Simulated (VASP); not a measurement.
# LiGdSe2 (R-3m) in VASP: notebook

The runs below take LiGdSe2 through single point, with PBEsol.

All numbers are computed with VASP 6.6.1; they aren't measurements. Logs are shortened: lines on timing, memory, paths and dates and some standing lists are left out, and cuts for length are marked.

### 1 The cell of the first run

It takes space group R-3m (No. 166, trigonal). Conventional cell: a = 4.020 Å, b = 4.020 Å, c = 18.993 Å, α = 90.00°, β = 90.00°, γ = 120.00°. Within 3.7 Å of Li (site symmetry -3m) lie 6 Se at 2.79 Å. Within 3.7 Å of Gd (site symmetry -3m) lie 6 Se at 2.83 Å. Within 3.7 Å of Se (site symmetry 3m) lie 3 Li at 2.79 Å and 3 Gd at 2.83 Å.

### 2 Single point, PBEsol, collinear spin, ferromagnetic start (22.15 Å³/atom)

Contents of INCAR:

```
SYSTEM = LiGdSe2
  PREC = Accurate
  ENCUT = 520
  EDIFF = 1E-6
  ISMEAR = -1
  SIGMA = 0.05
  LREAL = .False.
  LASPH = .True.
  NELM = 150
  ALGO = Normal
  ISIF = 2
  LWAVE = .False.
  LCHARG = .False.
  ISPIN = 2
  MAGMOM = 0 7 0 0
  LORBIT = 11
  LMAXMIX = 6
  GGA = PS
  NBANDS = 28
```

Contents of KPOINTS:

```
regular mesh
0
Gamma
  6 6 6
  0 0 0
```

Contents of POSCAR:

```
LiGdSe2
1.0
    2.0098562623      1.1603910541      6.3308633594
   -2.0098562623      1.1603910541      6.3308633594
    0.0000000000     -2.3207821081      6.3308633594
Li Gd Se
1 1 2
Direct
    0.5000000000      0.5000000000      0.5000000000
    0.0000000000      0.0000000000      0.0000000000
    0.7516470200      0.7516470200      0.7516470200
    0.2483529800      0.2483529800      0.2483529800
```

Potentials or basis: VASP PAW PBE potentials, release 64 (Li_sv, Gd, Se).

Command:

```console
$ cat potpaw_PBE.64/Li_sv/POTCAR potpaw_PBE.64/Gd/POTCAR potpaw_PBE.64/Se/POTCAR > POTCAR
$ mpirun -np 1 vasp_std > vasp.out
```

OUTCAR:

```text
SYSTEM = LiGdSe2
   PREC = Accurate
   ENCUT = 520
   EDIFF = 1E-6
   ISMEAR = -1
   LREAL = .False.
   LASPH = .True.
   NELM = 150
   ISIF = 2
   ISPIN = 2
   LORBIT = 11
   GGA = PS

 ion  position               nearest neighbor table
   1  0.500  0.500  0.500-
   2  0.000  0.000  0.000-   3 2.83   4 2.83   3 2.83   3 2.83   4 2.83   4 2.83
   3  0.752  0.752  0.752-   2 2.83   2 2.83   2 2.83
   4  0.248  0.248  0.248-   2 2.83   2 2.83   2 2.83

  LATTYP: Found a trigonal (rhomboedric) cell.
 ALAT       =     6.7428377163
 COS(alpha) =     0.8223052570

  Lattice vectors:

 A1 = (   2.0098562623,   1.1603910541,   6.3308633594)
 A2 = (  -2.0098562623,   1.1603910541,   6.3308633594)
 A3 = (   0.0000000000,  -2.3207821081,   6.3308633594)

Analysis of symmetry for initial positions (statically):
=====================================================================
 Subroutine PRICEL returns:
 Original cell was already a primitive cell.

 Routine SETGRP: Setting up the symmetry group for a
 trigonal (rhombohedral) supercell.

 Subroutine GETGRP returns: Found 12 space group operations
 (whereof 12 operations were pure point group operations)
 out of a pool of 12 trial point group operations.

The static configuration has the point symmetry D_3d.

Analysis of symmetry for dynamics (positions and initial velocities):
=====================================================================
 Subroutine PRICEL returns:
 Original cell was already a primitive cell.

 Routine SETGRP: Setting up the symmetry group for a
 trigonal (rhombohedral) supercell.

 Subroutine GETGRP returns: Found 12 space group operations
 (whereof 12 operations were pure point group operations)
 out of a pool of 12 trial point group operations.

The dynamic configuration has the point symmetry D_3d.

Analysis of structural, dynamic, and magnetic symmetry:
=====================================================================
 Subroutine PRICEL returns:
 Original cell was already a primitive cell.

 Routine SETGRP: Setting up the symmetry group for a
 trigonal (rhombohedral) supercell.

 Subroutine GETGRP returns: Found 12 space group operations
 (whereof 12 operations were pure point group operations)
 out of a pool of 12 trial point group operations.

The overall configuration has the point symmetry D_3d.

 Subroutine INISYM returns: Found 12 space group operations
 (whereof 12 operations are pure point group operations),
 and found     1 'primitive' translations

----------------------------------------------------------------------------------------

                                     Primitive cell

  volume of cell :      88.5898

  direct lattice vectors                    reciprocal lattice vectors
     2.009856262  1.160391054  6.330863359     0.248774009  0.143629741  0.052652113
    -2.009856262  1.160391054  6.330863359    -0.248774009  0.143629741  0.052652113
     0.000000000 -2.320782108  6.330863359     0.000000000 -0.287259482  0.052652113

  length of vectors
     6.742837716  6.742837716  6.742837716     0.292044954  0.292044954  0.292044954

  position of ions in fractional coordinates (direct lattice)
     0.500000000  0.500000000  0.500000000
     0.000000000  0.000000000  0.000000000
     0.751647020  0.751647020  0.751647020
     0.248352980  0.248352980  0.248352980

  ion indices of the primitive-cell ions
   primitive index   ion index
                 1           1
                 2           2
                 3           3
                 4           4

----------------------------------------------------------------------------------------

 KPOINTS: regular mesh

Automatic generation of k-mesh.
 Grid dimensions read from file:
 generate k-points for:    6    6    6

 Generating k-lattice:

  Cartesian coordinates                     Fractional coordinates (reciprocal lattice)
     0.041462335  0.023938290  0.008775352     0.166666667  0.000000000  0.000000000
    -0.041462335  0.023938290  0.008775352     0.000000000  0.166666667  0.000000000
     0.000000000 -0.047876580  0.008775352     0.000000000  0.000000000  0.166666667

  Length of vectors
     0.048674159  0.048674159  0.048674159

  Shift w.r.t. Gamma in fractional coordinates (k-lattice)
     0.000000000  0.000000000  0.000000000

 Subroutine IBZKPT returns following result:
 ===========================================

 Found     32 irreducible k-points:

 Following reciprocal coordinates:
            Coordinates               Weight
  0.000000  0.000000  0.000000      1.000000
  0.166667 -0.000000 -0.000000      6.000000
  0.333333  0.000000 -0.000000      6.000000
  0.500000 -0.000000  0.000000      3.000000
  0.166667  0.166667  0.000000      6.000000
  0.333333  0.166667  0.000000     12.000000
[... 16 lines left out ...]
  0.500000  0.500000  0.166667      6.000000
 -0.333333  0.500000  0.166667     12.000000
 [... further k-points ...]
   k-points           NKPTS =     32   k-points in BZ     NKDIM =     32   number of bands    NBANDS=     28
   number of dos      NEDOS =    301   number of ions     NIONS =      4
   total plane-waves  NPLWV = 125000
   dimension x,y,z NGX =    50 NGY =   50 NGZ =   50
   dimension x,y,z NGXF=   100 NGYF=  100 NGZF=  100
   ions per type =               1   1   2
   NGX,Y,Z   is equivalent  to a cutoff of  12.33, 12.33, 12.33 a.u.
   NGXF,Y,Z  is equivalent  to a cutoff of  24.66, 24.66, 24.66 a.u.
 SYSTEM =  LiGdSe2
   PREC   = accura    normal or accurate (medium, high low for compatibility)
   ISTART =      0    job   : 0-new  1-cont  2-samecut
   ICHARG =      2    charge: 1-file 2-atom 10-const
   ISPIN  =      2    spin polarized calculation?
   LNONCOLLINEAR =      F non collinear calculations
   LSORBIT =      F    spin-orbit coupling
   LASPH  =      T    aspherical Exc in radial PAW
   ENCUT  =  520.0 eV  38.22 Ry    6.18 a.u.  12.54 12.54 12.54*2*pi/ulx,y,z
   NELM   =    150;   NELMIN=  2; NELMDL= -5     # of ELM steps
   EDIFF  = 0.1E-05   stopping-criterion for ELM
   LREAL  =      F    real-space projection
   EDIFFG = 0.1E-04   stopping-criterion for IOM
   NSW    =      0    number of steps for IOM
   IBRION =     -1    ionic relax: 0-MD 1-quasi-New 2-CG
   NFREE  =      0    steps in history (QN), initial steepest desc. (CG)
   ISIF   =      2    stress and relaxation
   ISYM   =      2    0-nonsym 1-usesym 2-fastsym
   POTIM  = 0.5000    time-step for ionic-motion
   TEBEG  =    0.0;   TEEND  =   0.0 temperature during run
   PSTRESS=    0.0 pullay stress
   NELECT =      33.0000    total number of electrons
   NUPDOWN=      -1.0000    fix difference up-down
   EMIN   =  10.00;   EMAX   =-10.00  energy-range for DOS
   EFERMI =   0.00;   METHOD = LEGACY
   ISMEAR =    -1;   SIGMA  =   0.05  broadening in eV -4-tet -1-fermi 0-gaus
   EFERMI_NEDOS =   21; number of points for ismear=-14 and -15
   IALGO  =     38    algorithm
   IMIX   =      4    mixing-type and parameters
     AMIX     =   0.40;   BMIX     =  1.00
     AMIX_MAG =   1.60;   BMIX_MAG =  1.00
  volume/ion in A,a.u.               =      22.15       149.46
  Fermi-wavevector in a.u.,A,eV,Ry     =   1.177927  2.225959 18.878240  1.387511
  Thomas-Fermi vector in A             =   2.314265
   LORBIT       =     11    0 simple, 1 ext, 2 COOP (PROOUT), +10 PAW based schemes
   GGA     = PS    functional components
   LHFCALC =     F    Hartree Fock is set to
   AEXX    =    0.0000 exact exchange contribution
   IVDW    =     0    specifies the selected vdW correction
   LEPSILON=     F    determine dielectric tensor
   LRPA    =     F    only Hartree local field effects (RPA)
 spin polarized calculation
  energy-cutoff  :      520.00
  volume of cell :       88.59
 maximum number of plane-waves:      2429
   NGX = 25   NGY = 25   NGZ = 25

 number of electron      33.0000002 magnetization       7.0002350

 Free energy of the ion-electron system (eV)
  ---------------------------------------------------
  ext. energy  EPLUGINS =         0.00000000
  ---------------------------------------------------
  free energy    TOTEN  =       -28.51122410 eV

  energy without entropy =      -28.51122323  energy(sigma->0) =      -28.51122366

 E-fermi :   3.3031     XC(G=0):  -9.7495

 val. band max:        2.8573203374   @ k =   0.0000   0.0000   0.0000
 cond. band min:       3.8452590656   @ k =   0.5000   0.5000   0.0000
 fundamental gap:      0.9879387283
 Fermi energy:         3.3031487846

 spin component 1

 k-point     1 :       0.0000    0.0000    0.0000
  band No.  band energies     occupation
      1     -42.1979      1.00000
      2     -41.5722      1.00000
      3     -19.1043      1.00000
      4     -18.9099      1.00000
      5     -18.9099      1.00000
      6      -9.8594      1.00000
[... 20 lines left out ...]
     27       7.9065      0.00000
[... 691 lines left out ...]
      6      -9.0544      1.00000
[... 20 lines left out ...]
     27       9.5432      0.00000
     28      10.3745      0.00000

 [... further k-points ...]

 spin component 2

 k-point     1 :       0.0000    0.0000    0.0000
  band No.  band energies     occupation
      1     -42.1999      1.00000
      2     -38.4857      1.00000
      3     -17.0026      1.00000
      4     -16.7181      1.00000
      5     -16.7181      1.00000
      6      -9.8188      1.00000
[... 20 lines left out ...]
     27       8.4831      0.00000
[... 691 lines left out ...]
      6      -9.0165      1.00000
[... 20 lines left out ...]
     27       9.9569      0.00000
     28      10.7905      0.00000

 [... further k-points ...]

------------------------ aborting loop because EDIFF is reached ----------------------------------------

  FORCE on cell =-STRESS in cart. coord.  units (eV):
  Direction    XX          YY          ZZ          XY          YZ          ZX
  --------------------------------------------------------------------------------------
  -------------------------------------------------------------------------------------
  Total        1.0346274      1.0346274      0.8735103      0.0000000      0.0000000      0.0000000
  in kB       18.7116040     18.7116040     15.7977429      0.0000000      0.0000000      0.0000000
  external PRESSURE =      17.7403169 kB  Pullay stress =       0.0000000 kB

 VOLUME and BASIS-vectors are now :
 -----------------------------------------------------------------------------
  energy-cutoff  :      520.00
  volume of cell :       88.59
      direct lattice vectors                 reciprocal lattice vectors
     2.009856262  1.160391054  6.330863359     0.248774009  0.143629741  0.052652113
    -2.009856262  1.160391054  6.330863359    -0.248774009  0.143629741  0.052652113
     0.000000000 -2.320782108  6.330863359     0.000000000 -0.287259482  0.052652113

 POSITION                                       TOTAL-FORCE (eV/Angst)
 -----------------------------------------------------------------------------------
      0.00000      0.00000      9.49630         0.000000      0.000000     -0.000000
      0.00000      0.00000      0.00000        -0.000000      0.000000      0.000000
      0.00000      0.00000     14.27572         0.000000      0.000000      0.238281
      0.00000      0.00000      4.71687         0.000000     -0.000000     -0.238281
 -----------------------------------------------------------------------------------
    total drift:                                0.000000      0.000000      0.000000

  FREE ENERGIE OF THE ION-ELECTRON SYSTEM (eV)
  ---------------------------------------------------
  free  energy   TOTEN  =       -28.5112241002 eV

  energy  without entropy=      -28.5112232285  energy(sigma->0) =      -28.51122366

 total charge

# of ion       s       p       d       f       tot
--------------------------------------------------
    1        2.007   0.040   0.000   0.000   2.046
    2        2.030   5.620   0.504   7.029  15.183
    3        1.443   2.473   0.014   0.000   3.930
    4        1.443   2.473   0.014   0.000   3.930
--------------------------------------------------
tot          6.923  10.605   0.532   7.029  25.089

 magnetization (x)

# of ion       s       p       d       f       tot
--------------------------------------------------
    1       -0.000  -0.000   0.000   0.000  -0.001
    2       -0.003  -0.071   0.057   6.787   6.771
    3       -0.001  -0.007   0.001   0.000  -0.007
    4       -0.001  -0.007   0.001   0.000  -0.007
--------------------------------------------------
tot         -0.006  -0.085   0.060   6.787   6.757
```

Run time: 35 min. Hardware: 1 thread of Oxide Virtual Turin-like, shared host; peak memory 0.51 GiB.

Results:

- Free energy: -28.5112 eV
- Largest force: 0.238 eV/Å
- Band gap on the k mesh: 0.99 eV (least direct gap 1.21 eV)
- Net moment: 7.00 μB per cell
- Site moments: Li -0.00; Gd +6.77; Se -0.01 μB
- Valence electrons inside the program's atomic spheres: Li 2.05; Gd 15.18; Se 3.93

Forces on the atoms (eV/Å):
```
Li   0.000  0.000  0.000
Gd   0.000  0.000  0.000
Se   0.000  0.000  0.238
Se   0.000  0.000 -0.238
```

Caveat: the cutoff is under 1.25 times the usual one of these potentials, so pressure, stress and relaxed cells hold a basis-set (Pulay) error; the PAW data sets were made with another functional, which shifts forces and pressure a little; spin-orbit coupling is left out, which moves the levels of the heavy elements; a cell with one magnetic atom can't hold antiferromagnetic order, which such compounds often take; semilocal functionals describe open f shells poorly, which spoils levels, moments and volumes.

### 3 Single point, PBEsol, collinear spin, ferromagnetic start

This run uses another cell than the first one, of 23.56 Å³/atom.

Contents of INCAR:

```
ALGO = Normal
EDIFF = 1E-6
ENCUT = 520
GGA = PS
ISIF = 2
ISMEAR = -1
ISPIN = 2
LASPH = T
LCHARG = F
LMAXMIX = 6
LORBIT = 11
LREAL = F
LWAVE = F
MAGMOM = 0 7 0 0
NBANDS = 28
NELM = 150
PREC = Accurate
SIGMA = 0.05
```

Contents of KPOINTS:

```
k-points
0
Gamma
  6 6 6
```

Contents of POSCAR:

```
LiGdSe2
1.0
    2.0517402650      1.1845727943      6.4627941363
   -2.0517402650      1.1845727943      6.4627941363
    0.0000000000     -2.3691455886      6.4627941363
Li Gd Se
1 1 2
Direct
    0.5000000000      0.5000000000      0.5000000000
    0.0000000000      0.0000000000      0.0000000000
    0.7516470200      0.7516470200      0.7516470200
    0.2483529800      0.2483529800      0.2483529800
```

Potentials or basis: VASP PAW PBE potentials, release 64 (Li_sv, Gd, Se).

Command:

```console
$ cat potpaw_PBE.64/Li_sv/POTCAR potpaw_PBE.64/Gd/POTCAR potpaw_PBE.64/Se/POTCAR > POTCAR
$ mpirun -np 1 vasp_std > vasp.out
```

It took 31 min on 1 thread of Oxide Virtual Turin-like, shared host; peak memory 0.55 GiB.

The run converged. Its results:

```
Free energy                                           : -28.5092 eV
Largest force                                         : 0.126 eV/Å
Band gap on the k mesh                                : 1.09 eV (least direct gap 1.11 eV)
Net moment                                            : 7.00 μB per cell
Site moments                                          : Li -0.00; Gd +6.77; Se -0.01 μB
Valence electrons inside the program's atomic spheres : Li 2.04; Gd 15.14; Se 3.90
```

Forces on the atoms (eV/Å):
```
Li   0.000  0.000  0.000
Gd   0.000  0.000  0.000
Se   0.000  0.000 -0.126
Se   0.000  0.000  0.126
```

Levels at points of the mesh, in eV from the valence-band top:
Spin up:
```csv
k point,band 18,band 19,band 20,band 21,band 22,band 23
"(0.00, 0.00, 0.00)",-0.20,-0.20,0.00,2.47,2.47,2.92
"(0.50, 0.00, 0.00)",-2.19,-1.38,-0.81,1.81,4.23,4.34
"(0.50, 0.50, 0.00)",-1.54,-1.35,-1.14,1.15,4.17,4.30
"(0.50, 0.50, 0.50)",-1.89,-0.37,-0.37,2.37,2.51,2.51
```
Spin down:
```tsv
k point	band 10	band 11	band 12	band 13	band 14	band 15	band 16	band 17
(0.00, 0.00, 0.00)	-1.83	-0.59	-0.59	-0.47	1.11	1.19	1.19	1.28
(0.50, 0.00, 0.00)	-2.58	-2.07	-1.33	-0.95	1.14	1.14	1.18	1.20
(0.50, 0.50, 0.00)	-1.66	-1.46	-1.41	-1.31	1.12	1.14	1.18	1.21
(0.50, 0.50, 0.50)	-1.73	-1.73	-0.73	-0.73	1.09	1.19	1.19	1.28
```

Caveat: the cutoff is under 1.25 times the usual one of these potentials, so pressure, stress and relaxed cells hold a basis-set (Pulay) error; the PAW data sets were made with another functional, which shifts forces and pressure a little; spin-orbit coupling is left out, which moves the levels of the heavy elements; a cell with one magnetic atom can't hold antiferromagnetic order, which such compounds often take; semilocal functionals describe open f shells poorly, which spoils levels, moments and volumes.
